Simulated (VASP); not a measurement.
# Y3Hg (Fm-3m) in VASP: single point with PBE

Aim: the single point of Y3Hg with PBE.

All numbers are computed with VASP 6.6.1; they aren't measurements. Logs are shortened: lines on timing, memory, paths and dates and some standing lists are left out, and cuts for length are marked.

## Step 1: The cell of the first run

Symmetry: Fm-3m, No. 225, cubic system. The conventional cell has a = 7.906 Å, b = 7.906 Å, c = 7.906 Å, α = 90.00°, β = 90.00°, γ = 90.00°. Y (site symmetry m-3m) is surrounded by 8 Y at 3.42 Å. Around Y (site symmetry -43m) lie 4 Y at 3.42 Å and 4 Hg at 3.42 Å. Around Hg (site symmetry m-3m) lie 8 Y at 3.42 Å.

The cell comes from a database or a generator and needn't be the stable form of this composition.

## Step 2: Single point, PBE (Mg replaced by Hg, lengths x 0.992, strained and moved within the space group)

The input, INCAR:

```
SYSTEM = Y3Hg
PREC = Accurate
ENCUT = 520
EDIFF = 1E-6
ISMEAR = 0
SIGMA = 0.1
LREAL = .False.
LASPH = .True.
NELM = 100
ALGO = Normal
ISIF = 2
LWAVE = .False.
LCHARG = .False.
GGA = PE
NBANDS = 30
```

The input, KPOINTS:

```
regular mesh
0
Gamma
  4 4 4
  0 0 0
```

The input, POSCAR:

```
Y3Hg
1.0
    0.0000000000      3.9527973167      3.9527973167
    3.9527973167      0.0000000000      3.9527973167
    3.9527973167      3.9527973167      0.0000000000
Y Hg
3 1
Direct
    0.5000000000      0.5000000000      0.5000000000
    0.2500000000      0.2500000000      0.2500000000
    0.7500000000      0.7500000000      0.7500000000
    0.0000000000      0.0000000000      0.0000000000
```

Potentials or basis: VASP PAW PBE potentials, release 64 (Y_sv, Hg).

On the command line:

```
cat potpaw_PBE.64/Y_sv/POTCAR potpaw_PBE.64/Hg/POTCAR > POTCAR
mpirun -np 1 vasp_std > vasp.out
```

OUTCAR:

```text
SYSTEM = Y3Hg
   PREC = Accurate
   ENCUT = 520
   EDIFF = 1E-6
   ISMEAR = 0
   LREAL = .False.
   LASPH = .True.
   NELM = 100
   ISIF = 2
   GGA = PE

 ion  position               nearest neighbor table
   1  0.500  0.500  0.500-   2 3.42   2 3.42   2 3.42   2 3.42   3 3.42   3 3.42   3 3.42   3 3.42
                             4 3.95   4 3.95   4 3.95   4 3.95   4 3.95   4 3.95
   2  0.250  0.250  0.250-   4 3.42   4 3.42   4 3.42   1 3.42   4 3.42   1 3.42   1 3.42   1 3.42
                             3 3.95   3 3.95   3 3.95   3 3.95   3 3.95   3 3.95
   3  0.750  0.750  0.750-   1 3.42   1 3.42   1 3.42   1 3.42   4 3.42   4 3.42   4 3.42   4 3.42
                             2 3.95   2 3.95   2 3.95   2 3.95   2 3.95   2 3.95
   4  0.000  0.000  0.000-   3 3.42   3 3.42   3 3.42   2 3.42   3 3.42   2 3.42   2 3.42   2 3.42
                             1 3.95   1 3.95   1 3.95   1 3.95   1 3.95   1 3.95

  LATTYP: Found a face centered cubic cell.
 ALAT       =     7.9055946334

  Lattice vectors:

 A1 = (   0.0000000000,   3.9527973167,   3.9527973167)
 A2 = (   3.9527973167,   0.0000000000,   3.9527973167)
 A3 = (   3.9527973167,   3.9527973167,   0.0000000000)

Analysis of symmetry for initial positions (statically):
=====================================================================
 Subroutine PRICEL returns:
 Original cell was already a primitive cell.

 Routine SETGRP: Setting up the symmetry group for a
 face centered cubic supercell.

 Subroutine GETGRP returns: Found 48 space group operations
 (whereof 48 operations were pure point group operations)
 out of a pool of 48 trial point group operations.

The static configuration has the point symmetry O_h .

Analysis of symmetry for dynamics (positions and initial velocities):
=====================================================================
 Subroutine PRICEL returns:
 Original cell was already a primitive cell.

 Routine SETGRP: Setting up the symmetry group for a
 face centered cubic supercell.

 Subroutine GETGRP returns: Found 48 space group operations
 (whereof 48 operations were pure point group operations)
 out of a pool of 48 trial point group operations.

The dynamic configuration has the point symmetry O_h .

 Subroutine INISYM returns: Found 48 space group operations
 (whereof 48 operations are pure point group operations),
 and found     1 'primitive' translations

----------------------------------------------------------------------------------------

                                     Primitive cell

  volume of cell :     123.5218
[... 78 lines left out ...]
   EDIFFG = 0.1E-04   stopping-criterion for IOM
   NSW    =      0    number of steps for IOM
   IBRION =     -1    ionic relax: 0-MD 1-quasi-New 2-CG
   NFREE  =      0    steps in history (QN), initial steepest desc. (CG)
   ISIF   =      2    stress and relaxation
   ISYM   =      2    0-nonsym 1-usesym 2-fastsym
   POTIM  = 0.5000    time-step for ionic-motion
   TEBEG  =    0.0;   TEEND  =   0.0 temperature during run
   PSTRESS=    0.0 pullay stress
   NELECT =      45.0000    total number of electrons
   NUPDOWN=      -1.0000    fix difference up-down
   EMIN   =  10.00;   EMAX   =-10.00  energy-range for DOS
   EFERMI =   0.00;   METHOD = LEGACY
   ISMEAR =     0;   SIGMA  =   0.10  broadening in eV -4-tet -1-fermi 0-gaus
   EFERMI_NEDOS =   21; number of points for ismear=-14 and -15
   IALGO  =     38    algorithm
   IMIX   =      4    mixing-type and parameters
     AMIX     =   0.40;   BMIX     =  1.00
     AMIX_MAG =   1.60;   BMIX_MAG =  1.00
  volume/ion in A,a.u.               =      30.88       208.39
  Fermi-wavevector in a.u.,A,eV,Ry     =   1.169224  2.209513 18.600323  1.367085
  Thomas-Fermi vector in A             =   2.305700
   LORBIT       =      0    0 simple, 1 ext, 2 COOP (PROOUT), +10 PAW based schemes
   GGA     = PE    functional components
   LHFCALC =     F    Hartree Fock is set to
   AEXX    =    0.0000 exact exchange contribution
   IVDW    =     0    specifies the selected vdW correction
   LEPSILON=     F    determine dielectric tensor
   LRPA    =     F    only Hartree local field effects (RPA)
 non-spin polarized calculation
 Gauss-broadening in eV      SIGMA  =   0.10
  energy-cutoff  :      520.00
  volume of cell :      123.52
 maximum number of plane-waves:      3383
 NGX is ok and might be reduce to    42
   NGX = 21   NGY = 21   NGZ = 21

 number of electron      45.0000002 magnetization

 Free energy of the ion-electron system (eV)
  ---------------------------------------------------
  ext. energy  EPLUGINS =         0.00000000
  ---------------------------------------------------
  free energy    TOTEN  =       -19.54626863 eV

  energy without entropy =      -19.48887543  energy(sigma->0) =      -19.51757203

 E-fermi :   3.1000     XC(G=0):  -9.6651

 val. band max:        3.0593003444   @ k =   0.2500   0.0000   0.0000
 cond. band min:       3.1212871589   @ k =   0.2500   0.0000   0.0000
 fundamental gap:      0.0619868145
 Fermi energy:         3.1000064971

 k-point     1 :       0.0000    0.0000    0.0000
  band No.  band energies     occupation
      1     -40.0227      2.00000
      2     -39.9661      2.00000
      3     -39.9125      2.00000
      4     -20.0953      2.00000
      5     -20.0953      2.00000
      6     -20.0953      2.00000
[... 253 lines left out ...]
     29       5.5363      0.00000
     30       5.8850      0.00000

------------------------ aborting loop because EDIFF is reached ----------------------------------------

  FORCE on cell =-STRESS in cart. coord.  units (eV):
  Direction    XX          YY          ZZ          XY          YZ          ZX
  --------------------------------------------------------------------------------------
  -------------------------------------------------------------------------------------
  Total       -2.6333489     -2.6333489     -2.6333489     -0.0000000      0.0000000     -0.0000000
  in kB      -34.1566566    -34.1566566    -34.1566566     -0.0000000      0.0000000     -0.0000000
  external PRESSURE =     -34.1566566 kB  Pullay stress =       0.0000000 kB

 VOLUME and BASIS-vectors are now :
 -----------------------------------------------------------------------------
  energy-cutoff  :      520.00
  volume of cell :      123.52
      direct lattice vectors                 reciprocal lattice vectors
     0.000000000  3.952797317  3.952797317    -0.126492699  0.126492699  0.126492699
     3.952797317  0.000000000  3.952797317     0.126492699 -0.126492699  0.126492699
     3.952797317  3.952797317  0.000000000     0.126492699  0.126492699 -0.126492699

 POSITION                                       TOTAL-FORCE (eV/Angst)
 -----------------------------------------------------------------------------------
      3.95280      3.95280      3.95280        -0.000000     -0.000000     -0.000000
      1.97640      1.97640      1.97640        -0.000000     -0.000000      0.000000
      5.92920      5.92920      5.92920         0.000000      0.000000     -0.000000
      0.00000      0.00000      0.00000        -0.000000     -0.000000     -0.000000
 -----------------------------------------------------------------------------------
    total drift:                               -0.000000     -0.000000      0.000000

  FREE ENERGIE OF THE ION-ELECTRON SYSTEM (eV)
  ---------------------------------------------------
  free  energy   TOTEN  =       -19.5462686255 eV

  energy  without entropy=      -19.4888754254  energy(sigma->0) =      -19.51757203
```

OSZICAR:

```text
N       E                     dE             d eps       ncg     rms          rms(c)
DAV:   1     0.273893984731E+03    0.27389E+03   -0.22177E+04   480   0.142E+03
DAV:   2     0.279495494889E+01   -0.27110E+03   -0.26311E+03   528   0.363E+02
DAV:   3    -0.193860487148E+02   -0.22181E+02   -0.21676E+02   800   0.668E+01
DAV:   4    -0.203774988209E+02   -0.99145E+00   -0.98310E+00   670   0.132E+01
DAV:   5    -0.204018330955E+02   -0.24334E-01   -0.24319E-01   678   0.186E+00    0.362E+01
DAV:   6    -0.196558244695E+02    0.74601E+00   -0.13573E+00   510   0.676E+00    0.224E+01
DAV:   7    -0.195738923612E+02    0.81932E-01   -0.14279E+00   606   0.564E+00    0.216E+00
DAV:   8    -0.195487207919E+02    0.25172E-01   -0.27183E-01   592   0.217E+00    0.851E-01
DAV:   9    -0.195463022871E+02    0.24185E-02   -0.20455E-02   632   0.940E-01    0.405E-01
DAV:  10    -0.195462916968E+02    0.10590E-04   -0.33159E-03   642   0.357E-01    0.135E-01
DAV:  11    -0.195462598056E+02    0.31891E-04   -0.42364E-04   670   0.133E-01    0.390E-02
DAV:  12    -0.195462681727E+02   -0.83672E-05   -0.48649E-05   634   0.447E-02    0.106E-02
DAV:  13    -0.195462686255E+02   -0.45277E-06   -0.28856E-06   504   0.975E-03
   1 F= -.19546269E+02 E0= -.19517572E+02  d E =-.573932E-01
```

stdout:

```text
POSCAR found type information on POSCAR Y Hg
 POSCAR found :  2 types and       4 ions
 scaLAPACK will be used
 LDA part: xc-table for (Slater+PW92), standard interpolation
 POSCAR, INCAR and KPOINTS ok, starting setup
 FFT: planning ... GRIDC
 FFT: planning ... GRID_SOFT
 FFT: planning ... GRID
 WAVECAR not read
 entering main loop
```

Run time: 44 s. Hardware: 1 thread of AMD EPYC 7R43 (Zen 3), shared host; peak memory 0.23 GiB.

What came out:

```
Free energy            : -19.5463 eV
Pressure               : -3.4 GPa
Band gap on the k mesh : none (metal or under the smearing width)
```

Levels at points of the mesh, in eV from the Fermi level:
```
           k point  band 20  band 21  band 22  band 23  band 24  band 25
(0.00, 0.00, 0.00)    -0.84    -0.84    -0.65    -0.65     0.44     0.44
(0.50, 0.00, 0.00)    -1.04    -1.04    -0.21     0.09     0.09     0.67
(0.50, 0.50, 0.00)    -1.34    -1.17     0.04     0.04     0.31     0.41
```
